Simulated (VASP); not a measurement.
# NbRu3 (Pm-3m) in VASP: single point with r2SCAN

Aim: the single point of NbRu3 with r2SCAN.

Program: VASP 6.6.1. These are calculated values, not measurements. Logs are shortened: lines on timing, memory, paths and dates and some standing lists are left out, and cuts for length are marked.

**1. Starting point**

The structure is cubic, space group Pm-3m (No. 221). Conventional cell: a = 3.924 Å, b = 3.924 Å, c = 3.924 Å, α = 90.00°, β = 90.00°, γ = 90.00°. Nb (site symmetry m-3m) is surrounded by 12 Ru at 2.77 Å. Ru (site symmetry 4/mmm) has 4 Nb at 2.77 Å and 8 Ru at 2.77 Å as nearest neighbours.

**2. Single point, r2SCAN**

The input, POSCAR:

```
NbRu3
1.0
    3.9235820000      0.0000000000      0.0000000000
    0.0000000000      3.9235820000      0.0000000000
    0.0000000000      0.0000000000      3.9235820000
Nb Ru
1 3
Direct
    0.0000000000      0.0000000000      0.0000000000
    0.0000000000      0.5000000000      0.5000000000
    0.5000000000      0.0000000000      0.5000000000
    0.5000000000      0.5000000000      0.0000000000
```

The input, INCAR.step1:

```
  ALGO = Normal
  EDIFF = 1E-4
  ENCUT = 520
  GGA = PE
  ISMEAR = 1
  LASPH = T
  LCHARG = F
  LREAL = F
  LWAVE = T
  NBANDS = 36
  NELM = 100
  PREC = Accurate
  SIGMA = 0.0111
```

The input, INCAR.step2:

```
  ALGO = Normal
  EDIFF = 1E-6
  ENCUT = 520
  ISIF = 2
  ISMEAR = 1
  ISTART = 1
  LASPH = T
  LCHARG = T
  LELF = T
  LMIXTAU = T
  LREAL = F
  LVHAR = T
  LWAVE = F
  METAGGA = R2SCAN
  NBANDS = 36
  NELM = 100
  PREC = Accurate
  SIGMA = 0.0111
```

The input, KPOINTS:

```
k-points
0
Gamma
  7 7 7
```

Potentials or basis: VASP PAW PBE potentials, release 64 (Nb_sv, Ru_pv).

Started as:

```bash
> cat potpaw_PBE.64/Nb_sv/POTCAR potpaw_PBE.64/Ru_pv/POTCAR > POTCAR
> cp INCAR.step1 INCAR
> mpirun -np 1 vasp_std > vasp.out
> cp INCAR.step2 INCAR
> mpirun -np 1 vasp_std > vasp.out
```

OUTCAR:

```text
EDIFF = 1E-6
   ENCUT = 520
   ISIF = 2
   ISMEAR = 1
   ISTART = 1
   LASPH = T
   LREAL = F
   METAGGA = R2SCAN
   NELM = 100
   PREC = Accurate

 ion  position               nearest neighbor table
   1  0.000  0.000  0.000-   2 2.77   3 2.77   4 2.77   2 2.77   3 2.77   2 2.77   4 2.77   2 2.77
                             3 2.77   4 2.77   3 2.77   4 2.77
   2  0.000  0.500  0.500-   1 2.77   3 2.77   4 2.77   1 2.77   4 2.77   1 2.77   3 2.77   1 2.77
                             3 2.77   4 2.77   4 2.77   3 2.77
   3  0.500  0.000  0.500-   1 2.77   2 2.77   4 2.77   1 2.77   4 2.77   2 2.77   4 2.77   4 2.77
                             1 2.77   2 2.77   1 2.77   2 2.77
   4  0.500  0.500  0.000-   1 2.77   2 2.77   3 2.77   2 2.77   3 2.77   1 2.77   3 2.77   3 2.77
                             1 2.77   2 2.77   2 2.77   1 2.77

  LATTYP: Found a simple cubic cell.
 ALAT       =     3.9235820000

  Lattice vectors:

 A1 = (   3.9235820000,   0.0000000000,   0.0000000000)
 A2 = (   0.0000000000,   3.9235820000,   0.0000000000)
 A3 = (   0.0000000000,   0.0000000000,   3.9235820000)

Analysis of symmetry for initial positions (statically):
=====================================================================
 Subroutine PRICEL returns:
 Original cell was already a primitive cell.

 Routine SETGRP: Setting up the symmetry group for a
 simple cubic supercell.

 Subroutine GETGRP returns: Found 48 space group operations
 (whereof 48 operations were pure point group operations)
 out of a pool of 48 trial point group operations.

The static configuration has the point symmetry O_h .

Analysis of symmetry for dynamics (positions and initial velocities):
=====================================================================
 Subroutine PRICEL returns:
 Original cell was already a primitive cell.

 Routine SETGRP: Setting up the symmetry group for a
 simple cubic supercell.

 Subroutine GETGRP returns: Found 48 space group operations
 (whereof 48 operations were pure point group operations)
 out of a pool of 48 trial point group operations.

The dynamic configuration has the point symmetry O_h .

 Subroutine INISYM returns: Found 48 space group operations
 (whereof 48 operations are pure point group operations),
 and found     1 'primitive' translations

----------------------------------------------------------------------------------------

                                     Primitive cell

  volume of cell :      60.4016

  direct lattice vectors                    reciprocal lattice vectors
     3.923582000  0.000000000  0.000000000     0.254869148  0.000000000  0.000000000
     0.000000000  3.923582000  0.000000000     0.000000000  0.254869148  0.000000000
     0.000000000  0.000000000  3.923582000     0.000000000  0.000000000  0.254869148

  length of vectors
     3.923582000  3.923582000  3.923582000     0.254869148  0.254869148  0.254869148

  position of ions in fractional coordinates (direct lattice)
     0.000000000  0.000000000  0.000000000
     0.000000000  0.500000000  0.500000000
     0.500000000  0.000000000  0.500000000
     0.500000000  0.500000000  0.000000000

  ion indices of the primitive-cell ions
   primitive index   ion index
                 1           1
                 2           2
                 3           3
                 4           4

----------------------------------------------------------------------------------------

 KPOINTS: k-points

Automatic generation of k-mesh.
 Grid dimensions read from file:
 generate k-points for:    7    7    7

 Generating k-lattice:

  Cartesian coordinates                     Fractional coordinates (reciprocal lattice)
     0.036409878  0.000000000  0.000000000     0.142857143  0.000000000  0.000000000
     0.000000000  0.036409878  0.000000000     0.000000000  0.142857143  0.000000000
     0.000000000  0.000000000  0.036409878     0.000000000  0.000000000  0.142857143

  Length of vectors
     0.036409878  0.036409878  0.036409878

  Shift w.r.t. Gamma in fractional coordinates (k-lattice)
     0.000000000  0.000000000  0.000000000

 Subroutine IBZKPT returns following result:
 ===========================================

 Found     20 irreducible k-points:

 Following reciprocal coordinates:
            Coordinates               Weight
  0.000000  0.000000  0.000000      1.000000
  0.142857  0.000000  0.000000      6.000000
  0.285714  0.000000  0.000000      6.000000
  0.428571  0.000000  0.000000      6.000000
  0.142857  0.142857  0.000000     12.000000
  0.285714  0.142857  0.000000     24.000000
[... 12 lines left out ...]
  0.428571  0.428571  0.285714     24.000000
  0.428571  0.428571  0.428571      8.000000
   k-points           NKPTS =     20   k-points in BZ     NKDIM =     20   number of bands    NBANDS=     36
   number of dos      NEDOS =    301   number of ions     NIONS =      4
   total plane-waves  NPLWV =  27000
   dimension x,y,z NGX =    30 NGY =   30 NGZ =   30
   dimension x,y,z NGXF=    60 NGYF=   60 NGZF=   60
   ions per type =               1   3
   NGX,Y,Z   is equivalent  to a cutoff of  12.71, 12.71, 12.71 a.u.
   NGXF,Y,Z  is equivalent  to a cutoff of  25.42, 25.42, 25.42 a.u.
 SYSTEM =  unknown system
   PREC   = accura    normal or accurate (medium, high low for compatibility)
   ISTART =      1    job   : 0-new  1-cont  2-samecut
   ICHARG =      0    charge: 1-file 2-atom 10-const
   ISPIN  =      1    spin polarized calculation?
   LNONCOLLINEAR =      F non collinear calculations
   LSORBIT =      F    spin-orbit coupling
   LASPH  =      T    aspherical Exc in radial PAW
   ENCUT  =  520.0 eV  38.22 Ry    6.18 a.u.   7.30  7.30  7.30*2*pi/ulx,y,z
   NELM   =    100;   NELMIN=  2; NELMDL=  0     # of ELM steps
   EDIFF  = 0.1E-05   stopping-criterion for ELM
   LREAL  =      F    real-space projection
   EDIFFG = 0.1E-04   stopping-criterion for IOM
   NSW    =      0    number of steps for IOM
   IBRION =     -1    ionic relax: 0-MD 1-quasi-New 2-CG
   NFREE  =      0    steps in history (QN), initial steepest desc. (CG)
   ISIF   =      2    stress and relaxation
   ISYM   =      2    0-nonsym 1-usesym 2-fastsym
   POTIM  = 0.5000    time-step for ionic-motion
   TEBEG  =    0.0;   TEEND  =   0.0 temperature during run
   PSTRESS=    0.0 pullay stress
   NELECT =      55.0000    total number of electrons
   NUPDOWN=      -1.0000    fix difference up-down
   EMIN   =  10.00;   EMAX   =-10.00  energy-range for DOS
   EFERMI =   0.00;   METHOD = LEGACY
   ISMEAR =     1;   SIGMA  =   0.01  broadening in eV -4-tet -1-fermi 0-gaus
   EFERMI_NEDOS =   21; number of points for ismear=-14 and -15
   IALGO  =     38    algorithm
   IMIX   =      4    mixing-type and parameters
     AMIX     =   0.40;   BMIX     =  1.00
     AMIX_MAG =   1.60;   BMIX_MAG =  1.00
  volume/ion in A,a.u.               =      15.10       101.90
  Fermi-wavevector in a.u.,A,eV,Ry     =   1.586766  2.998554 34.257124  2.517828
  Thomas-Fermi vector in A             =   2.686027
   LORBIT       =      0    0 simple, 1 ext, 2 COOP (PROOUT), +10 PAW based schemes
   METAGGA = R2SCAN    functional components
   LHFCALC =     F    Hartree Fock is set to
   AEXX    =    0.0000 exact exchange contribution
   IVDW    =     0    specifies the selected vdW correction
   LEPSILON=     F    determine dielectric tensor
   LRPA    =     F    only Hartree local field effects (RPA)
 non-spin polarized calculation
 Methfessel and Paxton  Order N= 1 SIGMA  =   0.01
  energy-cutoff  :      520.00
  volume of cell :       60.40
 maximum number of plane-waves:      1647
 NGX is ok and might be reduce to    30
   NGX = 15   NGY = 15   NGZ = 15

 number of electron      54.9999972 magnetization

 Free energy of the ion-electron system (eV)
  ---------------------------------------------------
  ext. energy  EPLUGINS =         0.00000000
  ---------------------------------------------------
  free energy    TOTEN  =      -101.69417307 eV

  energy without entropy =     -101.69419399  energy(sigma->0) =     -101.69418004

 E-fermi :  11.6388     XC(G=0): -14.6720

 val. band max:       11.6335985553   @ k =   0.4286   0.1429   0.0000
 cond. band min:      11.6438724802   @ k =   0.2857   0.1429   0.0000
 fundamental gap:      0.0102739249
 Fermi energy:        11.6387786034

 k-point     1 :       0.0000    0.0000    0.0000
  band No.  band energies     occupation
      1     -45.1549      2.00000
      2     -32.4768      2.00000
      3     -32.4768      2.00000
      4     -32.4768      2.00000
      5     -32.0907      2.00000
      6     -32.0907      2.00000
[... 28 lines left out ...]
     35      16.1940      0.00000
     36      16.1940      0.00000

 k-point     2 :       0.1429    0.0000    0.0000
  band No.  band energies     occupation
      1     -45.1551      2.00000
      2     -32.4609      2.00000
      3     -32.4609      2.00000
      4     -32.4502      2.00000
      5     -32.0960      2.00000
      6     -32.0960      2.00000
[... 28 lines left out ...]
     35      16.1754      0.00000
     36      17.5921      0.00000

 k-point     3 :       0.2857    0.0000    0.0000
  band No.  band energies     occupation
      1     -45.1556      2.00000
      2     -32.4203      2.00000
      3     -32.4203      2.00000
      4     -32.3755      2.00000
      5     -32.1142      2.00000
      6     -32.1142      2.00000
[... 28 lines left out ...]
     35      16.1391      0.00000
     36      19.6111      0.00000
[... 586 lines left out ...]
 k-point    19 :       0.4286    0.4286    0.2857
  band No.  band energies     occupation
      1     -45.1523      2.00000
      2     -32.6068      2.00000
      3     -32.3821      2.00000
      4     -32.3415      2.00000
      5     -32.3383      2.00000
      6     -32.0589      2.00000
[... 28 lines left out ...]
     35      15.5353      0.00000
     36      16.6662      0.00000

 k-point    20 :       0.4286    0.4286    0.4286
  band No.  band energies     occupation
      1     -45.1509      2.00000
      2     -32.6609      2.00000
      3     -32.3890      2.00000
      4     -32.3890      2.00000
      5     -32.3890      2.00000
      6     -31.9915      2.00000
[... 28 lines left out ...]
     35      15.6388      0.00000
     36      15.7725      0.00000

------------------------ aborting loop because EDIFF is reached ----------------------------------------

  FORCE on cell =-STRESS in cart. coord.  units (eV):
  Direction    XX          YY          ZZ          XY          YZ          ZX
  --------------------------------------------------------------------------------------
  -------------------------------------------------------------------------------------
  Total       -3.7376719     -3.7376719     -3.7376719      0.0000000      0.0000000     -0.0000000
  in kB      -99.1433434    -99.1433434    -99.1433434      0.0000000      0.0000000     -0.0000000
  external PRESSURE =     -99.1433434 kB  Pullay stress =       0.0000000 kB

 VOLUME and BASIS-vectors are now :
 -----------------------------------------------------------------------------
  energy-cutoff  :      520.00
  volume of cell :       60.40
      direct lattice vectors                 reciprocal lattice vectors
     3.923582000  0.000000000  0.000000000     0.254869148  0.000000000  0.000000000
     0.000000000  3.923582000  0.000000000     0.000000000  0.254869148  0.000000000
     0.000000000  0.000000000  3.923582000     0.000000000  0.000000000  0.254869148

 POSITION                                       TOTAL-FORCE (eV/Angst)
 -----------------------------------------------------------------------------------
      0.00000      0.00000      0.00000         0.000000      0.000000      0.000000
      0.00000      1.96179      1.96179         0.000000      0.000000      0.000000
      1.96179      0.00000      1.96179         0.000000      0.000000      0.000000
      1.96179      1.96179      0.00000         0.000000      0.000000      0.000000
 -----------------------------------------------------------------------------------
    total drift:                                0.000000      0.000000     -0.000000

  FREE ENERGIE OF THE ION-ELECTRON SYSTEM (eV)
  ---------------------------------------------------
  free  energy   TOTEN  =      -101.6941730678 eV

  energy  without entropy=     -101.6941939913  energy(sigma->0) =     -101.69418004
```

Wall time 2.1 min (1 thread of AMD EPYC 7R13 (Zen 3), shared host); peak memory 0.16 GiB.

Results:

| Quantity | Value |
| --- | --- |
| Free energy | -101.6942 eV |
| Pressure | -9.9 GPa |
| Band gap on the k mesh | none (metal or under the smearing width) |

Caveat: the PAW data sets were made with another functional, which shifts forces and pressure a little.
